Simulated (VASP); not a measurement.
Crystal: Nb4GaSe8.

```xyz
13
Lattice="0.0000 5.2100 5.2100 5.2100 0.0000 5.2100 5.2100 5.2100 0.0000" Properties=species:S:1:pos:R:3 pbc="T T T"
Nb    4.1357    4.1357    4.1357
Nb    4.1357    6.2843    6.2843
Nb    6.2843    6.2843    4.1357
Nb    6.2843    4.1357    6.2843
Ga    0.0000    0.0000    0.0000
Se    6.6240    6.6240    6.6240
Se    6.6240    3.7960    3.7960
Se    3.7960    3.7960    6.6240
Se    3.7960    6.6240    3.7960
Se    1.4004    1.4004    1.4004
Se    1.4004    3.8096    3.8096
Se    3.8096    3.8096    1.4004
Se    3.8096    1.4004    3.8096
```

| Property | Result |
| --- | --- |
| Program | VASP 6.6.1 |
| Task | relaxation of cell and atoms |
| Functional | r2SCAN |
| Potentials or basis | VASP PAW PBE potentials, release 64 (Nb_sv, Ga_d, Se) |
| Cutoff | 600 eV |
| k mesh | 6 × 6 × 6 |
| Occupations | methfessel-paxton, width 0.1 eV |
| Spin | no spin polarisation |

At the start: pressure 1.1 GPa; volume 21.76 Å³/atom.

**Question.** Where does the relaxation end?

**Answer.** Over 7 steps the energy falls by 2.4 meV/atom and the volume is 22.19 Å³/atom (+2.0 %); space group F-43m (No. 216, to 0.05 Å).

The path:
```tsv
step	energy change (eV)	largest force (eV/Å)	pressure (GPa)	volume (Å³)
1	0.0000	0.1966	1.12	282.84
2	-0.0197	0.3216	-0.80	289.09
3	-0.0217	0.2917	-0.39	287.63
4	-0.0295	0.1591	0.19	288.13
5	-0.0304	0.0930	0.05	288.01
6	-0.0316	0.0263	0.00	288.32
7	-0.0317	0.0017	-0.02	288.43
```

Final structure:
```yaml
crystal:
  lattice:
    - [0.00000, 5.24412, 5.24412]
    - [5.24412, 0.00000, 5.24412]
    - [5.24412, 5.24412, 0.00000]
  atoms:
    - { symbol: Nb, position: [0.39730, 0.39730, 0.39730] }
    - { symbol: Nb, position: [0.80809, 0.39730, 0.39730] }
    - { symbol: Nb, position: [0.39730, 0.39730, 0.80809] }
    - { symbol: Nb, position: [0.39730, 0.80809, 0.39730] }
    - { symbol: Ga, position: [0.00000, 0.00000, 0.00000] }
    - { symbol: Se, position: [0.63431, 0.63431, 0.63431] }
    - { symbol: Se, position: [0.09708, 0.63431, 0.63431] }
    - { symbol: Se, position: [0.63431, 0.63431, 0.09708] }
    - { symbol: Se, position: [0.63431, 0.09708, 0.63431] }
    - { symbol: Se, position: [0.13406, 0.13406, 0.13406] }
    - { symbol: Se, position: [0.59781, 0.13406, 0.13406] }
    - { symbol: Se, position: [0.13406, 0.13406, 0.59781] }
    - { symbol: Se, position: [0.13406, 0.59781, 0.13406] }
```

Caveat: the PAW data sets were made with another functional, which shifts forces and pressure a little.

The r2SCAN cell relaxation behind this (13 atoms in its input) took 20 min on 4 MPI ranks of Intel Xeon 6975P-C (Granite Rapids). The command was `mpirun -np 4 vasp_std > vasp.out`. The host was shared, so the time is rough.
